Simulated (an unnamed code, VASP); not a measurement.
# TaC in two plane-wave programs, part 2 of 2

One calculation is typed for both programs; each brings its own data sets. How far apart do they land? The cell is taken from a series of runs on this material, whose earlier steps may have relaxed, scaled, displaced or heated it; both programs get it as it stands.

VASP 6.6.1 and the unnamed code.

So far: Set-up; VASP: zone-centre phonons, PBEsol, pair 1.

**3. The unnamed code: zone-centre phonons, PBEsol, pair 1**

Level of this step: the unnamed code beside VASP: Kohn-Sham DFT, plane waves, PBEsol (unnamed code).

The unnamed code runs on its PAW soft_1 files.

The same cell, functional, mesh and smearing now go to the unnamed code, which takes its cutoff from its data sets.

Contents of input.yaml:

```yaml
crystal:
  lattice:
    - [0.0, 2.1531685692, 2.2401530737]
    - [2.1531685692, 0.0, 2.2401530737]
    - [2.1531685692, 2.1531685692, 0.0]
  atoms:
    - { symbol: C, position: [0.5, 0.5, 0.5] }
    - { symbol: Ta, position: [0.0, 0.0, 0.0] }
kpoints:
  mp_grid: { grid: [16, 16, 16] }
hamiltonian:
  xc: pbesol
  pseudopotentials: { kind: paw, paw: { folder: soft_1 }, xc_functional: pbe }
scf:
  occupations: { method: methfessel_paxton, width: 0.2 }
output:
  eigenvalues: true
phonons:
  method: dfpt
```

Started as:

```
> dft run input.yaml --threads 4 --pin off --max-ram 10240MiB --backend cpu --events-out ev --progress --plain --runs-dir out
```

Numbers of over 12 decimals in the logs are rounded to 6 here.

Output:

```text
zone centre: on kpoints.mp_grid the ground state, and the responses unless they are solved on pairs of k-points, stand on 621 of the mesh's 4096 k-points, reduced under 8 symmetry operations, with k and −k counted as one. Each operation leaves every solved displacement unchanged or reverses it
Engine: dft, aarch64-unknown-linux-gnu
Pseudopotentials: kind: paw
Pseudopotential: C, paw, valence charge 4, recommended cutoff 420 eV (normal), soft_1/C.paw
Pseudopotential: Ta, paw, valence charge 13, recommended cutoff 420 eV (normal), soft_1/Ta.paw
Functional definition: PBEsol
  exchange = pbesol_x
  correlation = pbesol_c
Crystal: 2 atoms, lattice volume = 20.771 Å³
Basis set: ecut = 420 eV, 403 PW (Γ), exchange–correlation on 48×48×48 points (8 copies of the dense FFT grid, shifted against one another)
Bands: 13, of which v1, the nominal top of the filled ones, is band 9 counted from 1 (8 counted from 0)
Symmetry: 16 space group operations
k-points: 621 of 4096 (irreducible under 8 space group operations)
Non-local potential: C, projectors of the file, l = 0: 2, l = 1: 2, l = 2: 1
Non-local potential: Ta, projectors of the file, l = 0: 3, l = 1: 2, l = 2: 2, l = 3: 1
PAW form: soft (Blöchl's): semilocal exchange-correlation on the pseudo side does not see the compensation charge
PAW frozen core: C, regenerated for the run's functional, and the local potential with it (the file was generated under x = pbe(κ = 0.804, μ = 0.219515), c = pbe(β = 0.066725))
PAW frozen core: Ta, regenerated for the run's functional, and the local potential with it (the file was generated under x = pbe(κ = 0.804, μ = 0.219515), c = pbe(β = 0.066725))
PAW one-centre angular grid: C, 110 points (default); XC on 64 Gauss nodes
PAW one-centre angular grid: Ta, 590 points (default); XC on 64 Gauss nodes
Initial density: superposition of atomic densities (chi_scale 0.1, normalization cell, long waves kept (reshape's long-wave potential 0.00 eV rms))
Initial wavefunctions: pseudopotential atomic-orbital guess
Functional: x = pbesol(κ = 0.804, μ = 0.123457), c = pbesol(β = 0.046)
SCF iter   1: F=—  HF=-10056.250336 eV  |F-HF|=—  |Δ(HF+E_count)|=         —  Δρ=1.11e-1  dr2=3.44e0  ethr=3.10e-3  ⟨swp⟩=5.0  Hψ=39121  notcnv=0
preconditioner: auto → none  [metal: Δε(μ)=0.039 eV  Ē_g=11.605 eV  σ=0.200 eV  W_gap=0.16  n_scr=8 (ndim 8)  ℏωp=24.4 eV  f_vac=0.000  D(μ)=0.41/eV (n_scr^D=0)  sad-step TF]
SCF iter   2: F=—  HF=-10055.786891 eV  |F-HF|=—  |Δ(HF+E_count)|=   4.63e-1  S|Δr|=    0.00e0  Δρ=7.67e-2  dr2=1.67e0  ethr=3.10e-3  ⟨swp⟩=2.0  Hψ=14407  notcnv=0  defer=140
SCF iter   3: F=—  HF=-10055.340303 eV  |F-HF|=—  |Δ(HF+E_count)|=   4.47e-1  S|Δr|=    0.00e0  Δρ=4.75e-3  dr2=2.76e-3  ethr=3.10e-3  ⟨swp⟩=5.0  Hψ=60787  notcnv=0
automatic band count: the SCF goes on with 17 bands, as 13 were too few: they end inside the smearing window of the response
SCF iter   4: F=—  HF=-10055.339965 eV  |F-HF|=—  |Δ(HF+E_count)|=   3.38e-4  S|Δr|=    0.00e0  Δρ=8.63e-4  dr2=1.10e-4  ethr=1.62e-5  ⟨swp⟩=1.9  Hψ=20043  notcnv=0
SCF iter   5: F=—  HF=-10055.339998 eV  |F-HF|=—  |Δ(HF+E_count)|=   3.28e-5  S|Δr|=    0.00e0  Δρ=9.50e-5  dr2=1.08e-6  ethr=6.48e-7  ⟨swp⟩=2.5  Hψ=13310  notcnv=0
SCF iter   6: F=—  HF=-10055.339998 eV  |F-HF|=—  |Δ(HF+E_count)|=   3.92e-7  S|Δr|=    0.00e0  Δρ=5.90e-6  dr2=3.02e-9  ethr=6.34e-9  ⟨swp⟩=2.6  Hψ=13494  notcnv=0
SCF iter   7: F=—  HF=-10055.339998 eV  |F-HF|=—  |Δ(HF+E_count)|=  2.66e-10  S|Δr|=    0.00e0  Δρ=9.75e-7  dr2=1.07e-10  ethr=1.78e-11  ⟨swp⟩=2.5  Hψ=14045  notcnv=0
SCF iter   8: F=-10055.339998 eV  HF=-10055.339998 eV  |F-HF|=1.82e-12  |Δ(HF+E_count)|=  7.28e-12  S|Δr|=    0.00e0  Δρ=1.09e-7  dr2=7.81e-13  ethr=1.00e-12  ⟨swp⟩=8.5  Hψ=45782  notcnv=0
SCF 1 converged in 8 iterations: F = -10055.339998 eV  dr2 = 7.81e-13
  greatest PAW one-centre occupation: 0.999 electrons in one spin orbital (limit 2), on the Ta atom at site 1 (counted from 0), in its partial waves of l = 0
DFPT response loops at Γ: preconditioner auto → Kerker (q_TF=auto, 2.639 Å⁻¹) (partly filled bands, converged f_vac=0.000); β = 1.00, the filter's whole step (`scf.mixing.beta` (0.50) is not read by the response loops under this deck's `scf.mixing.preconditioner`; to damp them name `kerker` or `kerker_dos`, under which they read `scf.mixing.beta`, and type it under 1.00, their step now; both keys bind the ground state too); Broyden in place of MSR1
SCF converged after 8 iterations
Stability not checked: this state was not tested for a lower state beside it, because cold or Methfessel-Paxton smearing, or corrected tetrahedra, fill the levels in a way that the test cannot read (fill_not_monotonic; see scf.lower_state_search)
Free energy (F): -10055.339998 eV
Harris-Foulkes:  -10055.339998 eV  (|F-HF|=1.82e-12)
Internal energy: -10055.339194 eV  (E = F + TS)
E sigma→0 (E₀):  -10055.339797 eV
Entropy (-TS):   -0.000804 eV (-0.402 meV/atom)
Fermi energy:    21.124888 eV
Step filling:    the computed levels leave a gap of 0.0000 eV = 0.0 smearing widths at the electron count; against every level under it full and every level over it empty, smearing changes F+E_penalty+E_count by -0.707 meV and its σ→0 estimate by -0.506 meV
--- Per-component energies (eV) ---
  E_band       = -45.526011
  E_kinetic    = 485.397541
  E_local      = -510.187589  (includes V_loc(G=0)·N_el)
  E_nonlocal   = 15.486501
  E_hartree    = 186.112063
  E_xc         = -368.586643
  E_vxc        = -295.257216  (∫ρ·V_xc dr)
  E_paw        = -8277.818104  (= ΣΔE_a)
  E_vpaw       = -113.189486  (= ΣTr[D̂ρ^β])
  E_aug_tail   = 0.000109  (compensation charges beyond the density's cutoff)
  E_ewald      = -1585.977886
  E_core_change = 0.234813  (= ΣΔE_core)
  E_smearing   = -0.000804  (= −TS)
  E_closure    = 0.000000  (closes the sum)
  Σ components = -10055.339998   (vs F -10055.339998, Δ=0.00e0)
--- Band table (eV; the first three rows and the last of 621) ---
  k-point 0: bands = [... 5 lower, 19.3343, 19.8440, 19.8440, 20.4562, 20.7153, 20.7153, 21.4854, 22.1445, ... 4 higher]
  k-point 1: bands = [... 5 lower, 18.9848, 19.2657, 19.5980, 20.1597, 20.3142, 21.0226, 22.4068, 23.0266, ... 4 higher]
  k-point 2: bands = [... 5 lower, 17.9706, 18.3598, 18.6504, 20.3213, 20.4881, 21.4642, 23.8151, 24.4936, ... 4 higher]
  k-point 620: bands = [... 5 lower, 16.1937, 16.2245, 19.5756, 19.5756, 24.0026, 25.6436, 25.6436, 28.3892, ... 4 higher]
--- Phonons (Γ-DFPT): 4 representative perturbations + reference, on 621 of 4096 k-points (Σ response iterations 12) ---
  k mesh reduced under 8 symmetry operations, with k and −k counted as one. Each operation leaves every solved displacement unchanged or reverses it
  ASR residual: 3.987e-5 → 0.000e0 eV/Å²; symmetrization residual: 4.383e-7 eV/Å²
  ASR residual per site (eV/Å²): 3.60e-5 3.99e-5
  Γ frequencies (cm⁻¹): 0.00 0.00 0.00 511.93 669.60 669.60
  non-analytic LO–TO correction: not included (Born effective charges unavailable; polar crystals: no LO–TO splitting at Γ)
```

The job ended after 22 s (4 threads of Arm Neoverse V1, shared host; peak memory 0.79 GiB).

In the SCF lines HF is the Harris–Foulkes energy and dr2 the Hartree energy of the density residual, in eV; the loop may stop once dr2 is under the threshold and the program's other checks hold. Hψ counts applications of the Hamiltonian.

**4. Side by side**

Known differences besides the potentials themselves: the data sets hold 17 valence electrons in the unnamed code (on its PAW soft_1 files) and 15 in VASP; the cutoff is 420 eV in the unnamed code and 600 eV in VASP; the unnamed code makes its cores anew for this functional, VASP keeps those of its PBE data sets. Total energies have different zeros and are not compared.

Compared:

```
                  quantity  unnamed  VASP  difference
     optical mode 1 (cm⁻¹)   511.9  512.4     -0.09 %
optical mode 2 to 3 (cm⁻¹)   669.6  671.3     -0.25 %
```

Modes are paired by rising frequency, not by their patterns, so a pair may set unlike modes beside each other; they are those without the splitting of longitudinal modes.

**5. VASP: zone-centre phonons, PBEsol, pair 2**

Second derivatives magnify differences that forces hide, and they need a tight electronic threshold. The cell compared in this pair holds 21.12 Å³, against 20.77 Å³ for the pair before.

Contents of INCAR:

```
SYSTEM = TaC
PREC = Accurate
ENCUT = 600
EDIFF = 1E-08
NELM = 120
ISMEAR = 1
SIGMA = 0.2
LREAL = .FALSE.
ALGO = Normal
GGA = PS
NBANDS = 13
LASPH = .TRUE.
LORBIT = 11
LWAVE = .FALSE.
LCHARG = .FALSE.
ISIF = 2
IBRION = 8
GGA_COMPAT = .FALSE.
KPAR = 2
```

Contents of POSCAR:

```
TaC
1.0
    0.0000000000      2.1753661833      2.2316894434
    2.1753661833      0.0000000000      2.2316894434
    2.1753661833      2.1753661833      0.0000000000
C Ta
1 1
Direct
    0.5000000000      0.5000000000      0.5000000000
    0.0000000000      0.0000000000      0.0000000000
```

Contents of KPOINTS:

```
Automatic mesh
0
Gamma
16 16 16
0 0 0
```

Potentials, in the order of the species: C and Ta_pv (PBE family, release 64).

Started as:

```
> mpirun -np 2 vasp_std
```

Output:

```text
[banner, memory and clock lines left out]
running    2 mpi-ranks, on    1 nodes
[...]
[... a notice as in an earlier step ...]

 LDA part: xc-table for (Slater+PW92), standard interpolation
 POSCAR, INCAR and KPOINTS ok, starting setup
[...]
entering main loop
       N       E                     dE             d eps       ncg     rms          rms(c)
DAV:   1     0.881230275558E+02    0.88123E+02   -0.87361E+03  9082   0.127E+03
DAV:   2    -0.236858248807E+02   -0.11181E+03   -0.10683E+03 11017   0.322E+02
DAV:   3    -0.266982673432E+02   -0.30124E+01   -0.29870E+01 10960   0.470E+01
DAV:   4    -0.267186016863E+02   -0.20334E-01   -0.20299E-01 10189   0.418E+00
[...]
DAV:  12    -0.234688946118E+02    0.16426E-06   -0.47326E-06 10974   0.204E-02    0.292E-03
DAV:  13    -0.234688943061E+02    0.30572E-06   -0.16062E-07 10969   0.349E-03    0.239E-03
DAV:  14    -0.234688943044E+02    0.16992E-08   -0.27760E-08  9706   0.152E-03
   1 F= -.23468894E+02 E0= -.23469235E+02  d E =0.102092E-02
[...]
RMM:  10    -0.166091555822E+00   -0.26088E-06   -0.24786E-07 33097   0.346E-04    0.149E-05
RMM:  11    -0.166091705482E+00   -0.14966E-06   -0.11385E-07 34494   0.180E-04    0.165E-06
RMM:  12    -0.166091712325E+00   -0.68432E-08   -0.83736E-08 33792   0.989E-05    0.200E-06
 first order change of Fermi-energy   0.46456E-04
 force on displaced ion       2 direction 1 : -16.793   0.000   0.000
 Linear response progress:
  Degree of freedom:   4/  4
       N       E                     dE             d eps       ncg     rms          rms(c)
RMM:   1    -0.142478788754E+00   -0.14248E+00    0.10640E+01  9479   0.261E+01
RMM:   2    -0.171213964443E+00   -0.28735E-01   -0.26886E-02 13862   0.158E+00    0.109E-01
RMM:   3    -0.170349250347E+00    0.86471E-03   -0.19401E-03 16708   0.340E-01    0.548E-02
RMM:   4    -0.169622075941E+00    0.72717E-03   -0.22902E-04 17645   0.118E-01    0.194E-02
[...]
RMM:  14    -0.169360617500E+00   -0.25937E-07   -0.49210E-08 15241   0.279E-05    0.336E-06
RMM:  15    -0.169360654392E+00   -0.36892E-07   -0.28387E-08 16618   0.197E-05    0.128E-06
RMM:  16    -0.169360659604E+00   -0.52123E-08   -0.18014E-08 12326   0.103E-05    0.117E-06
 first order change of Fermi-energy   0.56294E-04
 force on displaced ion       2 direction 3 :   0.000   0.000 -11.769
 Linear response finished
```

From OUTCAR (step 5):

```text
  Total        2.8036788      2.8036788      0.1125177      0.0000000      0.0000000      0.0000000
  in kB      212.6720110    212.6720110      8.5349893      0.0000000      0.0000000      0.0000000
  external PRESSURE =     144.6263371 kB  Pullay stress =       0.0000000 kB

 POSITION                                       TOTAL-FORCE (eV/Angst)
 -----------------------------------------------------------------------------------
      2.17537      2.17537      2.23169         0.000000     -0.000000     -0.000000
      0.00000      0.00000      0.00000        -0.000000      0.000000      0.000000
 -----------------------------------------------------------------------------------
    total drift:                                0.000000      0.000000      0.000000

[... 1 part as in an earlier step ...]

[... 1 further part left out ...]
```

**6. The unnamed code: zone-centre phonons, PBEsol, pair 2**

The same cell, functional, mesh and smearing now go to the unnamed code, which takes its cutoff from its data sets.

The cell is taken from a series of runs on this material, whose earlier steps may have relaxed, scaled, displaced or heated it; both programs get it as it stands.

input.yaml, the sections that differ from step 3:

```yaml
crystal:
  lattice:
    - [0.0, 2.1753661833, 2.2316894434]
    - [2.1753661833, 0.0, 2.2316894434]
    - [2.1753661833, 2.1753661833, 0.0]
  atoms:
    - { symbol: C, position: [0.5, 0.5, 0.5] }
    - { symbol: Ta, position: [0.0, 0.0, 0.0] }
# kpoints, hamiltonian, scf, output, phonons: as in step 3
```

Started as:

```
> dft run input.yaml --threads 4 --pin off --max-ram 10240MiB --backend cpu --events-out ev --progress --plain --runs-dir out
```

Output:

```text
[...]
Crystal: 2 atoms, lattice volume = 21.122 Å³
Basis set: ecut = 420 eV, 411 PW (Γ), exchange–correlation on 48×48×48 points (8 copies of the dense FFT grid, shifted against one another)
Bands: 13, of which v1, the nominal top of the filled ones, is band 9 counted from 1 (8 counted from 0)
Symmetry: 16 space group operations
k-points: 621 of 4096 (irreducible under 8 space group operations)
[...]
k-point 2: bands = [... 5 lower, 17.6534, 18.0873, 18.2690, 19.9859, 20.0913, 21.0775, 23.5332, 23.9461, ... 4 higher]
  k-point 620: bands = [... 5 lower, 15.9355, 15.9380, 19.1303, 19.1303, 23.5596, 25.1631, 25.1631, 27.9384, ... 4 higher]
[...]
ASR residual: 6.049e-5 → 0.000e0 eV/Å²; symmetrization residual: 2.656e-7 eV/Å²
  ASR residual per site (eV/Å²): 6.05e-5 2.19e-5
  Γ frequencies (cm⁻¹): 0.00 0.00 0.00 532.34 635.27 635.27
[...]
[key lines of the parts left out:]
SCF converged after 8 iterations
Free energy (F): -10055.409637 eV
Fermi energy:    20.744364 eV
```

Elapsed: 22 s, on 4 threads of Arm Neoverse V1, shared host; peak memory 0.8 GiB.

**7. Differences**

What differs besides the data sets and the points named for the pairs above, as far as they apply: the data sets hold 17 valence electrons in the unnamed code (on its PAW soft_1 files) and 15 in VASP. Total energies have different zeros and are not compared.

Compared:

| quantity | unnamed code | VASP | difference |
| --- | --- | --- | --- |
| optical mode 1 (cm⁻¹) | 532.3 | 533.0 | -0.13 % |
| optical mode 2 to 3 (cm⁻¹) | 635.3 | 636.7 | -0.22 % |

Modes are paired by rising frequency, not by their patterns, so a pair may set unlike modes beside each other; they are those without the splitting of longitudinal modes.

**8. Outcome**

| Property | Result |
| --- | --- |
| r.m.s. difference of the optical zone-centre modes, each program's sorted by frequency (zone-centre phonons, PBEsol, pair 1) | 1.4 cm⁻¹ |
| r.m.s. difference of the optical zone-centre modes, each program's sorted by frequency (zone-centre phonons, PBEsol, pair 2) | 1.2 cm⁻¹ |

In words: The r.m.s. difference of the optical zone-centre modes, each program's sorted by frequency is 1.4 cm⁻¹ (zone-centre phonons, PBEsol, pair 1). The data sets hold unlike numbers of valence electrons (17 in the unnamed code and 15 in VASP), so part of the differences may come from the potentials. How closely two codes agree says nothing of how well the functional describes the real material.

[Lines on the potential files, build, host, timing and source positions are cut from VASP's logs without a mark.]

[Logs are printed without paths, hosts, clocks, repeated set-up lines and the standing remarks that a program may print on its own settings, such as how far it seeks lower states.]

[Hosts, paths, dates, database ids (printed as entryN), source tags and the programs' standing remarks are cut or masked in the printed files.]

[VASP runs that did not converge can be left out without a line of their own.]
